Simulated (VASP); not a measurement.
# HfRu3 (Pm-3m) in VASP: a series of runs

HfRu3 is run at these levels: PBEsol; tasks: single point, relaxation of volume and atoms at fixed shape.

All numbers are computed with VASP 6.6.1; they aren't measurements. Logs are shortened: lines on timing, memory, paths and dates and some standing lists are left out, and cuts for length are marked.

## (1) The cell of the first run

The structure is cubic, space group Pm-3m (No. 221). Conventional cell: a = 3.903 Å, b = 3.903 Å, c = 3.903 Å, α = 90.00°, β = 90.00°, γ = 90.00°. Within 3.6 Å of Hf (site symmetry m-3m) lie 12 Ru at 2.76 Å. Within 3.6 Å of Ru (site symmetry 4/mmm) lie 4 Hf at 2.76 Å and 8 Ru at 2.76 Å.

## (2) Single point, PBEsol

Input file INCAR:

```
SYSTEM = HfRu3
  ALGO = Normal
  EDIFF = 1E-6
  ENCUT = 520
  GGA = PS
  ISIF = 2
  ISMEAR = -1
  LASPH = .TRUE.
  LCHARG = .FALSE.
  LREAL = .FALSE.
  LWAVE = .FALSE.
  NBANDS = 34
  NELM = 60
  PREC = Accurate
  SIGMA = 0.05
```

Input file KPOINTS:

```
k-points
0
G
  7 7 7
  0 0 0
```

Input file POSCAR:

```
HfRu3
1.0
    3.9025649323      0.0000000000      0.0000000000
    0.0000000000      3.9025649323      0.0000000000
    0.0000000000      0.0000000000      3.9025649323
Hf Ru
1 3
Direct
    0.0000000000      0.0000000000      0.0000000000
    0.5000000000      0.5000000000      0.0000000000
    0.5000000000      0.0000000000      0.5000000000
    0.0000000000      0.5000000000      0.5000000000
```

Potentials or basis: VASP PAW PBE potentials, release 64 (Hf_pv, Ru_pv).

On the command line:

```
$ cat potpaw_PBE.64/Hf_pv/POTCAR potpaw_PBE.64/Ru_pv/POTCAR > POTCAR
$ mpirun -np 1 vasp_std > vasp.out
```

OUTCAR:

```text
SYSTEM = HfRu3
   EDIFF = 1E-6
   ENCUT = 520
   GGA = PS
   ISIF = 2
   ISMEAR = -1
   LASPH = .TRUE.
   LREAL = .FALSE.
   NELM = 60
   PREC = Accurate

 ion  position               nearest neighbor table
   1  0.000  0.000  0.000-   2 2.76   3 2.76   4 2.76   3 2.76   4 2.76   2 2.76   4 2.76   4 2.76
                             2 2.76   3 2.76   3 2.76   2 2.76
   2  0.500  0.500  0.000-   1 2.76   3 2.76   4 2.76   3 2.76   4 2.76   1 2.76   3 2.76   3 2.76
                             1 2.76   4 2.76   4 2.76   1 2.76
   3  0.500  0.000  0.500-   1 2.76   2 2.76   4 2.76   1 2.76   2 2.76   2 2.76   4 2.76   2 2.76
                             1 2.76   4 2.76   1 2.76   4 2.76
   4  0.000  0.500  0.500-   1 2.76   2 2.76   3 2.76   1 2.76   2 2.76   1 2.76   3 2.76   1 2.76
                             2 2.76   3 2.76   2 2.76   3 2.76

  LATTYP: Found a simple cubic cell.
 ALAT       =     3.9025649323

  Lattice vectors:

 A1 = (   3.9025649323,   0.0000000000,   0.0000000000)
 A2 = (   0.0000000000,   3.9025649323,   0.0000000000)
 A3 = (   0.0000000000,   0.0000000000,   3.9025649323)

Analysis of symmetry for initial positions (statically):
=====================================================================
 Subroutine PRICEL returns:
 Original cell was already a primitive cell.

 Routine SETGRP: Setting up the symmetry group for a
 simple cubic supercell.

 Subroutine GETGRP returns: Found 48 space group operations
 (whereof 48 operations were pure point group operations)
 out of a pool of 48 trial point group operations.

The static configuration has the point symmetry O_h .

Analysis of symmetry for dynamics (positions and initial velocities):
=====================================================================
 Subroutine PRICEL returns:
 Original cell was already a primitive cell.

 Routine SETGRP: Setting up the symmetry group for a
 simple cubic supercell.

 Subroutine GETGRP returns: Found 48 space group operations
 (whereof 48 operations were pure point group operations)
 out of a pool of 48 trial point group operations.

The dynamic configuration has the point symmetry O_h .

 Subroutine INISYM returns: Found 48 space group operations
 (whereof 48 operations are pure point group operations),
 and found     1 'primitive' translations

----------------------------------------------------------------------------------------

                                     Primitive cell

  volume of cell :      59.4361

  direct lattice vectors                    reciprocal lattice vectors
     3.902564932  0.000000000  0.000000000     0.256241733  0.000000000  0.000000000
     0.000000000  3.902564932  0.000000000     0.000000000  0.256241733  0.000000000
     0.000000000  0.000000000  3.902564932     0.000000000  0.000000000  0.256241733

  length of vectors
     3.902564932  3.902564932  3.902564932     0.256241733  0.256241733  0.256241733

  position of ions in fractional coordinates (direct lattice)
     0.000000000  0.000000000  0.000000000
     0.500000000  0.500000000  0.000000000
     0.500000000  0.000000000  0.500000000
     0.000000000  0.500000000  0.500000000

  ion indices of the primitive-cell ions
   primitive index   ion index
                 1           1
                 2           2
                 3           3
                 4           4

----------------------------------------------------------------------------------------

 KPOINTS: k-points

Automatic generation of k-mesh.
 Grid dimensions read from file:
 generate k-points for:    7    7    7

 Generating k-lattice:

  Cartesian coordinates                     Fractional coordinates (reciprocal lattice)
     0.036605962  0.000000000  0.000000000     0.142857143  0.000000000  0.000000000
     0.000000000  0.036605962  0.000000000     0.000000000  0.142857143  0.000000000
     0.000000000  0.000000000  0.036605962     0.000000000  0.000000000  0.142857143

  Length of vectors
     0.036605962  0.036605962  0.036605962

  Shift w.r.t. Gamma in fractional coordinates (k-lattice)
     0.000000000  0.000000000  0.000000000

 Subroutine IBZKPT returns following result:
 ===========================================

 Found     20 irreducible k-points:

 Following reciprocal coordinates:
            Coordinates               Weight
  0.000000  0.000000  0.000000      1.000000
  0.142857  0.000000  0.000000      6.000000
  0.285714  0.000000  0.000000      6.000000
  0.428571  0.000000  0.000000      6.000000
  0.142857  0.142857  0.000000     12.000000
  0.285714  0.142857  0.000000     24.000000
[... 12 lines left out ...]
  0.428571  0.428571  0.285714     24.000000
  0.428571  0.428571  0.428571      8.000000
   k-points           NKPTS =     20   k-points in BZ     NKDIM =     20   number of bands    NBANDS=     34
   number of dos      NEDOS =    301   number of ions     NIONS =      4
   total plane-waves  NPLWV =  27000
   dimension x,y,z NGX =    30 NGY =   30 NGZ =   30
   dimension x,y,z NGXF=    60 NGYF=   60 NGZF=   60
   ions per type =               1   3
   NGX,Y,Z   is equivalent  to a cutoff of  12.78, 12.78, 12.78 a.u.
   NGXF,Y,Z  is equivalent  to a cutoff of  25.56, 25.56, 25.56 a.u.
 SYSTEM =  HfRu3
   PREC   = accura    normal or accurate (medium, high low for compatibility)
   ISTART =      0    job   : 0-new  1-cont  2-samecut
   ICHARG =      2    charge: 1-file 2-atom 10-const
   ISPIN  =      1    spin polarized calculation?
   LNONCOLLINEAR =      F non collinear calculations
   LSORBIT =      F    spin-orbit coupling
   LASPH  =      T    aspherical Exc in radial PAW
   ENCUT  =  520.0 eV  38.22 Ry    6.18 a.u.   7.26  7.26  7.26*2*pi/ulx,y,z
   NELM   =     60;   NELMIN=  2; NELMDL= -5     # of ELM steps
   EDIFF  = 0.1E-05   stopping-criterion for ELM
   LREAL  =      F    real-space projection
   EDIFFG = 0.1E-04   stopping-criterion for IOM
   NSW    =      0    number of steps for IOM
   IBRION =     -1    ionic relax: 0-MD 1-quasi-New 2-CG
   NFREE  =      0    steps in history (QN), initial steepest desc. (CG)
   ISIF   =      2    stress and relaxation
   ISYM   =      2    0-nonsym 1-usesym 2-fastsym
   POTIM  = 0.5000    time-step for ionic-motion
   TEBEG  =    0.0;   TEEND  =   0.0 temperature during run
   PSTRESS=    0.0 pullay stress
   NELECT =      52.0000    total number of electrons
   NUPDOWN=      -1.0000    fix difference up-down
   EMIN   =  10.00;   EMAX   =-10.00  energy-range for DOS
   EFERMI =   0.00;   METHOD = LEGACY
   ISMEAR =    -1;   SIGMA  =   0.05  broadening in eV -4-tet -1-fermi 0-gaus
   EFERMI_NEDOS =   21; number of points for ismear=-14 and -15
   IALGO  =     38    algorithm
   IMIX   =      4    mixing-type and parameters
     AMIX     =   0.40;   BMIX     =  1.00
     AMIX_MAG =   1.60;   BMIX_MAG =  1.00
  volume/ion in A,a.u.               =      14.86       100.27
  Fermi-wavevector in a.u.,A,eV,Ry     =   1.565762  2.958862 33.356197  2.451611
  Thomas-Fermi vector in A             =   2.668190
   LORBIT       =      0    0 simple, 1 ext, 2 COOP (PROOUT), +10 PAW based schemes
   GGA     = PS    functional components
   LHFCALC =     F    Hartree Fock is set to
   AEXX    =    0.0000 exact exchange contribution
   IVDW    =     0    specifies the selected vdW correction
   LEPSILON=     F    determine dielectric tensor
   LRPA    =     F    only Hartree local field effects (RPA)
 non-spin polarized calculation
  energy-cutoff  :      520.00
  volume of cell :       59.44
 maximum number of plane-waves:      1614
 NGX is ok and might be reduce to    30
   NGX = 15   NGY = 15   NGZ = 15

 number of electron      51.9999986 magnetization

 Free energy of the ion-electron system (eV)
  ---------------------------------------------------
  ext. energy  EPLUGINS =         0.00000000
  ---------------------------------------------------
  free energy    TOTEN  =       -41.78081588 eV

  energy without entropy =      -41.74158680  energy(sigma->0) =      -41.76120134

 E-fermi :   9.9809     XC(G=0): -13.6309

 val. band max:        9.9664662869   @ k =   0.4286   0.4286   0.0000
 cond. band min:      10.2036918660   @ k =   0.2857   0.2857   0.2857
 fundamental gap:      0.2372255792
 Fermi energy:         9.9809350958

 k-point     1 :       0.0000    0.0000    0.0000
  band No.  band energies     occupation
      1     -32.4530      2.00000
      2     -32.4530      2.00000
      3     -32.4530      2.00000
      4     -32.0682      2.00000
      5     -32.0682      2.00000
      6     -32.0682      2.00000
[... 26 lines left out ...]
     33      15.1657      0.00000
     34      16.9155      0.00000

 k-point     2 :       0.1429    0.0000    0.0000
  band No.  band energies     occupation
      1     -32.4374      2.00000
      2     -32.4374      2.00000
      3     -32.4271      2.00000
      4     -32.0734      2.00000
      5     -32.0734      2.00000
      6     -32.0701      2.00000
[... 26 lines left out ...]
     33      15.1759      0.00000
     34      16.8602      0.00000

 k-point     3 :       0.2857    0.0000    0.0000
  band No.  band energies     occupation
      1     -32.3973      2.00000
      2     -32.3973      2.00000
      3     -32.3542      2.00000
      4     -32.0914      2.00000
      5     -32.0914      2.00000
      6     -32.0745      2.00000
[... 26 lines left out ...]
     33      14.4765      0.00000
     34      16.7546      0.00000
[... 556 lines left out ...]
 k-point    19 :       0.4286    0.4286    0.2857
  band No.  band energies     occupation
      1     -32.5848      2.00000
      2     -32.3585      2.00000
      3     -32.3164      2.00000
      4     -32.3137      2.00000
      5     -32.0409      2.00000
      6     -31.9814      2.00000
[... 26 lines left out ...]
     33      14.2636      0.00000
     34      15.4915      0.00000

 k-point    20 :       0.4286    0.4286    0.4286
  band No.  band energies     occupation
      1     -32.6385      2.00000
      2     -32.3641      2.00000
      3     -32.3634      2.00000
      4     -32.3634      2.00000
      5     -31.9743      2.00000
      6     -31.9743      2.00000
[... 26 lines left out ...]
     33      14.5165      0.00000
     34      15.1413      0.00000

------------------------ aborting loop because EDIFF is reached ----------------------------------------

  FORCE on cell =-STRESS in cart. coord.  units (eV):
  Direction    XX          YY          ZZ          XY          YZ          ZX
  --------------------------------------------------------------------------------------
  -------------------------------------------------------------------------------------
  Total       -0.3610202     -0.3610202     -0.3610202     -0.0000000     -0.0000000      0.0000000
  in kB       -9.7317662     -9.7317662     -9.7317662     -0.0000000     -0.0000000      0.0000000
  external PRESSURE =      -9.7317662 kB  Pullay stress =       0.0000000 kB

 VOLUME and BASIS-vectors are now :
 -----------------------------------------------------------------------------
  energy-cutoff  :      520.00
  volume of cell :       59.44
      direct lattice vectors                 reciprocal lattice vectors
     3.902564932  0.000000000  0.000000000     0.256241733  0.000000000  0.000000000
     0.000000000  3.902564932  0.000000000     0.000000000  0.256241733  0.000000000
     0.000000000  0.000000000  3.902564932     0.000000000  0.000000000  0.256241733

 POSITION                                       TOTAL-FORCE (eV/Angst)
 -----------------------------------------------------------------------------------
      0.00000      0.00000      0.00000         0.000000      0.000000      0.000000
      1.95128      1.95128      0.00000         0.000000      0.000000      0.000000
      1.95128      0.00000      1.95128         0.000000      0.000000      0.000000
      0.00000      1.95128      1.95128         0.000000      0.000000      0.000000
 -----------------------------------------------------------------------------------
    total drift:                                0.000000      0.000000     -0.000000

  FREE ENERGIE OF THE ION-ELECTRON SYSTEM (eV)
  ---------------------------------------------------
  free  energy   TOTEN  =       -41.7808158804 eV

  energy  without entropy=      -41.7415867997  energy(sigma->0) =      -41.76120134
```

It took 17 s on 1 thread of Intel Xeon 6975P-C (Granite Rapids), shared host; peak memory 0.18 GiB.

What came out:

```yaml
Free_energy: -41.7808 eV
Pressure: -1.0 GPa
Band_gap_on_the_k_mesh: zero (band 26 reaches 12.40 eV, above the bottom of band 27 at 9.57 eV)
```

Levels at points of the mesh, in eV from the Fermi level:
```csv
k point,band 22,band 23,band 24,band 25,band 26,band 27,band 28,band 29,band 30,band 31
"(0.00, 0.00, 0.00)",-1.38,0.70,0.70,1.91,2.41,2.41,2.41,4.10,4.10,4.10
```

Caveat: the PAW data sets were made with another functional, which shifts forces and pressure a little; spin-orbit coupling is left out, which moves the levels of the heavy elements.

## (3) Relaxation of volume and atoms at fixed shape, PBEsol

This run uses another cell than the first one, of 15.48 Å³/atom, 1.041 times its volume.

Input file INCAR:

```
  ALGO = Normal
  EDIFF = 1E-6
  EDIFFG = -0.01
  ENCUT = 600
  GGA = PS
  IBRION = 2
  ISIF = 8
  ISMEAR = -1
  LASPH = True
  LCHARG = False
  LREAL = False
  LWAVE = False
  NELM = 100
  NSW = 60
  PREC = Accurate
  SIGMA = 0.05
```

Input file KPOINTS:

```
k-points
0
Gamma
  7 7 7
```

Input file POSCAR:

```
HfRu3
1.0
    3.9557730000      0.0000000000      0.0000000000
    0.0000000000      3.9557730000      0.0000000000
    0.0000000000      0.0000000000      3.9557730000
Hf Ru
1 3
Direct
    0.0000000000      0.0000000000      0.0000000000
    0.5000000000      0.5000000000      0.0000000000
    0.5000000000      0.0000000000      0.5000000000
    0.0000000000      0.5000000000      0.5000000000
```

Potentials or basis: VASP PAW PBE potentials, release 64 (Hf_pv, Ru_pv).

On the command line:

```
$ cat potpaw_PBE.64/Hf_pv/POTCAR potpaw_PBE.64/Ru_pv/POTCAR > POTCAR
$ mpirun -np 1 vasp_std > vasp.out
```

It took 45 s on 1 thread of Intel Xeon 6975P-C (Granite Rapids), shared host; peak memory 0.21 GiB.

It converged, with:

```
Free energy                            : -41.7851 eV
Relaxed volume                         : 14.81 Å³/atom
Relaxed cell                           : a = 3.898 Å, b = 3.898 Å, c = 3.898 Å, α = 90.00°, β = 90.00°, γ = 90.00°
Space group after relaxing (to 0.05 Å) : Pm-3m (No. 221)
Energy gained by relaxing              : 22.8 meV/atom
Ionic steps                            : 4
Pressure after relaxing                : -0.1 GPa
Band gap on the k mesh                 : zero (band 26 reaches 12.46 eV, above the bottom of band 27 at 9.62 eV)
```

Step by step:
```
step  energy change (eV)  largest force (eV/Å)  pressure (GPa)  volume (Å³)
   1              0.0000                0.0000          -10.44        61.90
   2              0.4909                0.0000           34.70        53.30
   3             -0.0911                0.0000           -0.46        59.32
   4             -0.0912                0.0000           -0.06        59.23
```

Final structure:
```yaml
crystal:
  lattice:
    - [3.89800, 0.00000, 0.00000]
    - [0.00000, 3.89800, 0.00000]
    - [0.00000, 0.00000, 3.89800]
  atoms:
    - { symbol: Hf, position: [0.00000, 0.00000, 0.00000] }
    - { symbol: Ru, position: [0.50000, 0.50000, 0.00000] }
    - { symbol: Ru, position: [0.50000, 0.00000, 0.50000] }
    - { symbol: Ru, position: [0.00000, 0.50000, 0.50000] }
```

Levels at points of the mesh, in eV from the Fermi level:
```
           k point  band 23  band 24  band 25  band 26  band 27  band 28  band 29  band 30
(0.00, 0.00, 0.00)     0.71     0.71     1.92     2.43     2.43     2.43     4.12     4.12
```

Caveat: the PAW data sets were made with another functional, which shifts forces and pressure a little; spin-orbit coupling is left out, which moves the levels of the heavy elements.
